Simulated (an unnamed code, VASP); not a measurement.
## Cross-check of FeI2 between VASP and the unnamed code

Wanted: the spread between two codes on one cell, functional and k mesh.

Main program and level: unnamed code; plane waves, with VASP 6.6.1 beside it; single point at LDA, DFT+U.

The database entry behind the starting cell has ideal inner coordinates that were not refined, so it need not match the best structure at ambient conditions.

## Step 1: The structure

The structure is trigonal, space group P-3m1 (No. 164). The conventional cell has a = 4.040 Å, b = 4.040 Å, c = 6.750 Å, α = 90.00°, β = 90.00°, γ = 120.00°. Nearest to Fe lie 6 I at 2.88 Å. Nearest to I lie 3 Fe at 2.88 Å. Farther neighbours and most contacts between anions are not listed.

## Step 2: VASP: single point, LDA, DFT+U

A single point gives forces, pressure and levels at one fixed geometry, so differences don't come from the geometry; what else differs is listed under the comparison.

Lines of VASP's logs that name or quote its potential files are left out.

Input file INCAR:

```
SYSTEM = FeI2
PREC = Accurate
ENCUT = 400
EDIFF = 1E-06
NELM = 100
ISMEAR = -1
SIGMA = 0.05
LREAL = .FALSE.
ALGO = Normal
GGA = CA
NBANDS = 31
ISPIN = 2
MAGMOM = 3 -3 0 0 0 0
LDAU = .TRUE.
LDAUTYPE = 2
LDAUL = 2 -1
LDAUU = 4 0
LDAUJ = 0 0
LDAUPRINT = 1
LASPH = .TRUE.
LMAXMIX = 4
LORBIT = 11
LWAVE = .FALSE.
LCHARG = .FALSE.
KPAR = 4
ISIF = 2
```

Input file POSCAR:

```
FeI2
1.0
    8.0800000000      0.0000000000      0.0000000000
    2.0200000000      3.4987426313      0.0000000000
    0.0000000000      0.0000000000      6.7500000000
Fe I
2 4
Direct
    0.0000000000      0.0000000000      0.0000000000
    0.5000000000      0.0000000000      0.0000000000
    0.8333333333      0.6666666667      0.2500000000
    0.3333333333      0.6666666667      0.2500000000
    0.1666666667      0.3333333333      0.7500000000
    0.6666666667      0.3333333333      0.7500000000
```

Input file KPOINTS:

```
Automatic mesh
0
Gamma
6 6 4
0 0 0
```

PAW data sets: Fe and I (PBE family, release 64).

Launch:

```console
$ mpirun -np 4 vasp_std
```

Numbers of over 12 decimals in the logs are rounded to 6 here.

Log:

```text
[banner, memory and clock lines left out]
running    4 mpi-ranks, on    1 nodes
 distrk:  each k-point on    1 cores,    4 groups
 distr:  one band on    1 cores,    1 groups

 POSCAR found type information on POSCAR FeI
 POSCAR found :  2 types and       6 ions
|                                                                             |
|               ----> ADVICE to this user running VASP <----                  |
|                                                                             |
|     You enforced a specific xc type in the INCAR file but a different       |
|     [... a line on the potential file left out ...]
|     I HOPE YOU KNOW WHAT YOU ARE DOING!                                     |
|                                                                             |

 LDA part: xc-table for (Slater(with rela. corr.)+CA(PZ))
 , standard interpolation
 POSCAR, INCAR and KPOINTS ok, starting setup
 FFT: planning ... GRIDC
 FFT: planning ... GRID_SOFT
 FFT: planning ... GRID
 WAVECAR not read
 entering main loop
       N       E                     dE             d eps       ncg     rms          rms(c)
DAV:   1     0.290073496834E+03    0.29007E+03   -0.14440E+04  6944   0.101E+03
DAV:   2     0.137923008332E+02   -0.27628E+03   -0.26424E+03  6993   0.247E+02
DAV:   3    -0.208024448994E+02   -0.34595E+02   -0.33255E+02  9263   0.969E+01
DAV:   4    -0.222959729174E+02   -0.14935E+01   -0.14884E+01  9186   0.233E+01
DAV:   5    -0.223381261533E+02   -0.42153E-01   -0.42125E-01  8932   0.412E+00    0.185E+01
DAV:   6    -0.211733673858E+02    0.11648E+01   -0.29511E+01  8929   0.973E+01    0.216E+01
DAV:   7    -0.221587332606E+02   -0.98537E+00   -0.72558E+00  8968   0.271E+01    0.876E+00
DAV:   8    -0.226124026592E+02   -0.45367E+00   -0.68724E-01  9862   0.926E+00    0.509E+00
DAV:   9    -0.227850533998E+02   -0.17265E+00   -0.17463E-01  9209   0.486E+00    0.166E+00
DAV:  10    -0.228121203216E+02   -0.27067E-01   -0.48561E-02  8948   0.191E+00    0.627E-01
DAV:  11    -0.228123018741E+02   -0.18155E-03   -0.11174E-02  9094   0.161E+00    0.345E-01
DAV:  12    -0.228137763559E+02   -0.14745E-02   -0.33218E-03 10020   0.535E-01    0.191E-01
DAV:  13    -0.228140530836E+02   -0.27673E-03   -0.12227E-03  9674   0.483E-01    0.876E-02
DAV:  14    -0.228141846262E+02   -0.13154E-03   -0.37407E-04 11279   0.140E-01    0.568E-02
[...]
DAV:  30    -0.228169827001E+02   -0.26368E-03   -0.89363E-03 10900   0.585E-01    0.652E-02
DAV:  31    -0.228168459864E+02    0.13671E-03   -0.32596E-03 11369   0.373E-01    0.583E-02
DAV:  32    -0.228165233456E+02    0.32264E-03   -0.82916E-03 11795   0.563E-01    0.646E-02
DAV:  33    -0.228152389285E+02    0.12844E-02   -0.65750E-02 10967   0.157E+00    0.121E-01
DAV:  34    -0.228143766887E+02    0.86224E-03   -0.37736E-02 11524   0.113E+00    0.149E-01
DAV:  35    -0.228148759096E+02   -0.49922E-03   -0.41062E-03 11256   0.442E-01    0.119E-01
DAV:  36    -0.228148331375E+02    0.42772E-04   -0.12235E-04  9926   0.759E-02    0.122E-01
DAV:  37    -0.228148329260E+02    0.21146E-06   -0.22451E-06  7538   0.866E-03
   1 F= -.22814833E+02 E0= -.22814833E+02  d E =-.999974E-08  mag=    -0.0000
```

Parts of OUTCAR (step 2):

```text
ion  position               nearest neighbor table
   1  0.000  0.000  0.000-   4 2.88   6 2.88   5 2.88   3 2.88   3 2.88   5 2.88
   2  0.500  0.000  0.000-   3 2.88   5 2.88   4 2.88   6 2.88   4 2.88   6 2.88
   3  0.833  0.667  0.250-   2 2.88   1 2.88   1 2.88
   4  0.333  0.667  0.250-   1 2.88   2 2.88   2 2.88
   5  0.167  0.333  0.750-   2 2.88   1 2.88   1 2.88
   6  0.667  0.333  0.750-   1 2.88   2 2.88   2 2.88

  LATTYP: Found a simple orthorhombic cell.
 ALAT       =     4.0400000000
 B/A-ratio  =     1.6707920792
 C/A-ratio  =     1.7320508076

 Subroutine GETGRP returns: Found  4 space group operations
 (whereof  4 operations were pure point group operations)

The static configuration has the point symmetry C_2h.

 Found     56 irreducible k-points:

   k-points           NKPTS =     56   k-points in BZ     NKDIM =     56   number of bands    NBANDS=     31

   dimension x,y,z NGX =    54 NGY =   28 NGZ =   48
   dimension x,y,z NGXF=   108 NGYF=   56 NGZF=   96

   ENCUT  =  400.0 eV  29.40 Ry    5.42 a.u.  13.18  6.59 11.01*2*pi/ulx,y,z

   NELECT =      44.0000    total number of electrons

 k-points in reciprocal lattice and weights: Automatic mesh
   0.00000000  0.00000000  0.00000000       0.007
   0.16666667  0.00000000  0.00000000       0.014
   0.33333333 -0.00000000  0.00000000       0.014
   0.50000000  0.00000000  0.00000000       0.007
   0.00000000  0.16666667  0.00000000       0.028
   0.16666667  0.16666667  0.00000000       0.014
   0.50000000  0.16666667  0.00000000       0.028
  -0.33333333  0.16666667  0.00000000       0.014
   0.00000000  0.33333333  0.00000000       0.028
[...]
0.33333333  0.50000000  0.50000000       0.014
   0.50000000  0.50000000  0.50000000       0.007

atom =   1  type =  1  l = 2

 onsite density matrix

spin component  1

  0.9605  0.0013  0.0036 -0.0120  0.0010
  0.0013  0.9680 -0.0008 -0.0014 -0.0105
  0.0036 -0.0008  0.9508  0.0014 -0.0021
 -0.0120 -0.0014  0.0014  0.9696  0.0013
  0.0010 -0.0105 -0.0021  0.0013  0.9617

spin component  2

  0.4639 -0.1361 -0.2533  0.1957 -0.2411
 -0.1361  0.1532  0.0917 -0.1096  0.0386
 -0.2533  0.0917  0.1771 -0.1587  0.1462
  0.1957 -0.1096 -0.1587  0.2798 -0.1361
 -0.2411  0.0386  0.1462 -0.1361  0.1855

 occupancies and eigenvectors

  o =  0.0197  v =  0.0000  0.0000  0.0000  0.0000  0.0000  0.3077 -0.1072  0.9098  0.1857 -0.1776      0.0000  0.0000  0.0000  0.0000  0.0000  0.0000  0.0000  0.0000  0.0000  0.0000
  o =  0.0226  v =  0.0000  0.0000  0.0000  0.0000  0.0000 -0.4300 -0.4420 -0.0000 -0.2552 -0.7447      0.0000  0.0000  0.0000  0.0000  0.0000  0.0000  0.0000  0.0000  0.0000  0.0000
[...]
o =  0.0226  v = -0.4300 -0.4420 -0.0000 -0.2552 -0.7447  0.0000  0.0000  0.0000  0.0000  0.0000      0.0000  0.0000  0.0000  0.0000  0.0000  0.0000  0.0000  0.0000  0.0000  0.0000
  o =  0.1136  v =  0.2552 -0.7447  0.0000 -0.4300  0.4420  0.0000  0.0000  0.0000  0.0000  0.0000      0.0000  0.0000  0.0000  0.0000  0.0000  0.0000  0.0000  0.0000  0.0000  0.0000
  o =  0.1695  v =  0.4598  0.4237 -0.0077 -0.7338 -0.2655  0.0000  0.0000  0.0000  0.0000  0.0000      0.0000  0.0000  0.0000  0.0000  0.0000  0.0000  0.0000  0.0000  0.0000  0.0000
  o =  0.9340  v = -0.6663  0.2429  0.4149 -0.4207  0.3847  0.0000  0.0000  0.0000  0.0000  0.0000      0.0000  0.0000  0.0000  0.0000  0.0000  0.0000  0.0000  0.0000  0.0000  0.0000
  o =  0.9468  v =  0.0000  0.0000  0.0000  0.0000  0.0000 -0.5007  0.1802  0.7319 -0.3122  0.2891      0.0000  0.0000  0.0000  0.0000  0.0000  0.0000  0.0000  0.0000  0.0000  0.0000
  o =  0.9547  v =  0.0000  0.0000  0.0000  0.0000  0.0000 -0.3940 -0.5332  0.0000 -0.3078 -0.6824      0.0000  0.0000  0.0000  0.0000  0.0000  0.0000  0.0000  0.0000  0.0000  0.0000
  o =  0.9554  v =  0.0000  0.0000  0.0000  0.0000  0.0000  0.5145 -0.2144  0.6805  0.3714 -0.2970      0.0000  0.0000  0.0000  0.0000  0.0000  0.0000  0.0000  0.0000  0.0000  0.0000
  o =  0.9747  v =  0.0000  0.0000  0.0000  0.0000  0.0000  0.3078 -0.6824  0.0000 -0.3940  0.5332      0.0000  0.0000  0.0000  0.0000  0.0000  0.0000  0.0000  0.0000  0.0000  0.0000
  o =  0.9790  v =  0.0000  0.0000  0.0000  0.0000  0.0000 -0.4843 -0.4142 -0.0338  0.7173  0.2796      0.0000  0.0000  0.0000  0.0000  0.0000  0.0000  0.0000  0.0000  0.0000  0.0000

 average (electrostatic) potential at core
       1 -46.0014       2 -46.0014       3 -91.8476       4 -91.8476       5 -91.8476
       6 -91.8476

 E-fermi :   3.8936

 spin component 1
 k-point     1 :       0.0000    0.0000    0.0000
  band No.  band energies     occupation
    ...
     18       2.6430      1.00000
     19       2.6989      1.00000
     20       2.7852      1.00000
     21       2.8220      1.00000
     22       2.8674      1.00000
     23       5.0120      0.00000
     24       5.0865      0.00000
     25       5.1627      0.00000
     26       6.0295      0.00000
     27       6.3143      0.00000
    ...

 k-point     2 :       0.1667    0.0000    0.0000
  band No.  band energies     occupation
    ...
     18       2.2669      1.00000
     19       2.5675      1.00000
     20       2.6143      1.00000
     21       2.7261      1.00000
     22       2.9994      1.00000
     23       5.0360      0.00000
     24       5.0922      0.00000
     25       5.1618      0.00000
     26       6.0260      0.00000
     27       6.5287      0.00000
    ...

 k-point     3 :       0.3333   -0.0000    0.0000
  band No.  band energies     occupation
    ...
     18       2.0026      1.00000
     19       2.3560      1.00000
     20       2.3696      1.00000
     21       2.7351      1.00000
     22       3.0710      1.00000
     23       5.0187      0.00000
     24       5.1589      0.00000
     25       5.1671      0.00000
     26       6.0214      0.00000
     27       6.8686      0.00000
    ...

 k-point     4 :       0.5000    0.0000    0.0000
  band No.  band energies     occupation
    ...
     18       1.9997      1.00000
     19       2.2461      1.00000
     20       2.3639      1.00000
     21       2.7454      1.00000
     22       3.0892      1.00000
     23       5.0108      0.00000
     24       5.1569      0.00000
     25       5.2048      0.00000
     26       6.0203      0.00000
     27       7.1956      0.00000
    ...

 k-point     5 :       0.0000    0.1667    0.0000
  band No.  band energies     occupation
    ...
     18       2.0056      1.00000
     19       2.1353      1.00000
     20       2.3992      1.00000
     21       2.6457      1.00000
     22       2.8474      1.00000
     23       4.9670      0.00000
     24       5.1100      0.00000
     25       5.1337      0.00000
     26       5.8913      0.00000
     27       6.6973      0.00000
    ...

 k-point     6 :       0.1667    0.1667    0.0000
  band No.  band energies     occupation
    ...
     18       1.9466      1.00000
     19       2.3031      1.00000
     20       2.4972      1.00000
     21       2.5734      1.00000
     22       2.7950      1.00000
     23       4.9766      0.00000
     24       5.0667      0.00000
     25       5.1323      0.00000
     26       5.8904      0.00000
     27       6.5892      0.00000
    ...

  Total       -3.7327017     -3.2249737     -4.7997154      0.4397053      0.1361605     -0.2358602
  in kB      -31.3405584    -27.0775660    -40.2994329      3.6918598      1.1432329     -1.9803325
  external PRESSURE =     -32.9058524 kB  Pullay stress =       0.0000000 kB

  energy-cutoff  :      400.00
  volume of cell :      190.82
      direct lattice vectors                 reciprocal lattice vectors
     8.080000000  0.000000000  0.000000000     0.123762376 -0.071454241  0.000000000
     2.020000000  3.498742631  0.000000000     0.000000000  0.285816965  0.000000000
     0.000000000  0.000000000  6.750000000     0.000000000  0.000000000  0.148148148

 POSITION                                       TOTAL-FORCE (eV/Angst)
 -----------------------------------------------------------------------------------
      0.00000      0.00000      0.00000         0.000000     -0.000000     -0.000000
      4.04000      0.00000      0.00000         0.000000     -0.000000     -0.000000
      8.08000      2.33250      1.68750        -0.017754      0.010251     -0.659250
      4.04000      2.33250      1.68750        -0.017754      0.010251     -0.659250
      2.02000      1.16625      5.06250         0.017754     -0.010251      0.659250
      6.06000      1.16625      5.06250         0.017754     -0.010251      0.659250
 -----------------------------------------------------------------------------------
    total drift:                                0.000000      0.000000      0.000000

  FREE ENERGIE OF THE ION-ELECTRON SYSTEM (eV)
  ---------------------------------------------------
  free  energy   TOTEN  =       -22.8148329260 eV

  energy  without entropy=      -22.8148329160  energy(sigma->0) =      -22.81483292

 total charge
# of ion       s       p       d       tot
------------------------------------------
    1        0.295   0.263   6.054   6.612
    2        0.295   0.263   6.054   6.612
    3        1.514   2.750   0.019   4.283
    4        1.514   2.750   0.019   4.283
    5        1.514   2.750   0.019   4.283
    6        1.514   2.750   0.019   4.283
--------------------------------------------------
tot          6.647  11.525  12.183  30.354

 magnetization (x)
# of ion       s       p       d       tot
------------------------------------------
    1        0.021   0.016   3.548   3.585
    2       -0.021  -0.016  -3.548  -3.585
    3        0.001   0.010   0.000   0.011
    4       -0.001  -0.010  -0.000  -0.011
    5        0.001   0.010   0.000   0.011
    6       -0.001  -0.010  -0.000  -0.011
--------------------------------------------------
tot          0.000   0.000   0.000   0.000

[... 1 further part left out ...]
```

The magnetic state follows from one typed start and may not be the lowest. The PAW data sets were made with PBE, though LDA sets exist; this is a small mismatch. At this level the cell is under a tension of 3.3 GPa, so at these settings it is away from equilibrium.

(Part 1 of 2 ends here.)

[Lines on the potential files, build, host, timing and source positions are cut from VASP's logs without a mark.]

[Logs are printed without paths, hosts, clocks, repeated set-up lines and the standing remarks that a program may print on its own settings, such as how far it seeks lower states.]

[Hosts, paths, dates, database ids (printed as entryN), source tags and the programs' standing remarks are cut or masked in the printed files.]
